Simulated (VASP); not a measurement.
Crystal: NaAlO3.

```xyz
5
Lattice="3.7544 0.0000 0.0000 0.0000 3.7544 0.0000 0.0000 0.0000 3.7544" Properties=species:S:1:pos:R:3 pbc="T T T"
Al    1.8772    1.8772    1.8772
Na    0.0000    0.0000    0.0000
O     0.0000    1.8772    1.8772
O     1.8772    0.0000    1.8772
O     1.8772    1.8772    0.0000
```

The cell comes from a database or a generator and needn't be the stable form of this composition.

| Item | Value |
| --- | --- |
| Program | VASP 6.6.1 |
| Task | single point |
| Functional | PBEsol |
| Potentials or basis | VASP PAW PBE potentials, release 64 (Al, Na_pv, O) |
| Cutoff | 520 eV |
| k mesh | 7 × 7 × 7 |
| Occupations | fermi-dirac, width 0.05 eV |
| Spin | no spin polarisation |

On this cell: pressure -5.3 GPa; largest force zero by symmetry; band gap on the k mesh none (metal or under the smearing width).

The same run follows on a disturbed copy (atoms moved at random, drawn with an rms of 0.05 Å):

```
Al Na O
1.0
     3.75438    0.00000    0.00000
     0.00000    3.75438    0.00000
     0.00000    0.00000    3.75438
Al Na O
1 1 3
Direct
  0.49765 0.50689 0.49107
  0.99901 0.99303 0.01107
  0.99575 0.50198 0.50081
  0.49173 0.99730 0.50067
  0.49562 0.50791 0.00504
```

Question: What changes?

Answer: The energy (extrapolated to zero smearing) moves by +7.8 meV/atom; pressure -4.8 GPa; largest force 1.045 eV/Å; band gap on the k mesh none (metal or under the smearing width).

Forces on the atoms (eV/Å):
```
Al  -0.125 -0.549  0.880
Na  -0.014  0.079 -0.110
O    0.042 -0.038  0.002
O    0.080  0.643  0.006
O    0.016 -0.135 -0.778
```

Stress tensor (GPa, compression positive):
```
-5.23 -0.06  0.05
-0.06 -4.88  0.01
 0.05  0.01 -4.45
```

Caveats: the PAW data sets were made with another functional, which shifts forces and pressure a little.

Run times: of two timed runs behind this (PBEsol single point; inputs of 5 atoms), the shorter took 16 s of wall time and the longer 2 min, on 2 MPI ranks of AMD EPYC 7R43 (Zen 3). Launch command: `mpirun -np 2 vasp_std > vasp.out`. The hosts were shared with other jobs, which can slow a run.
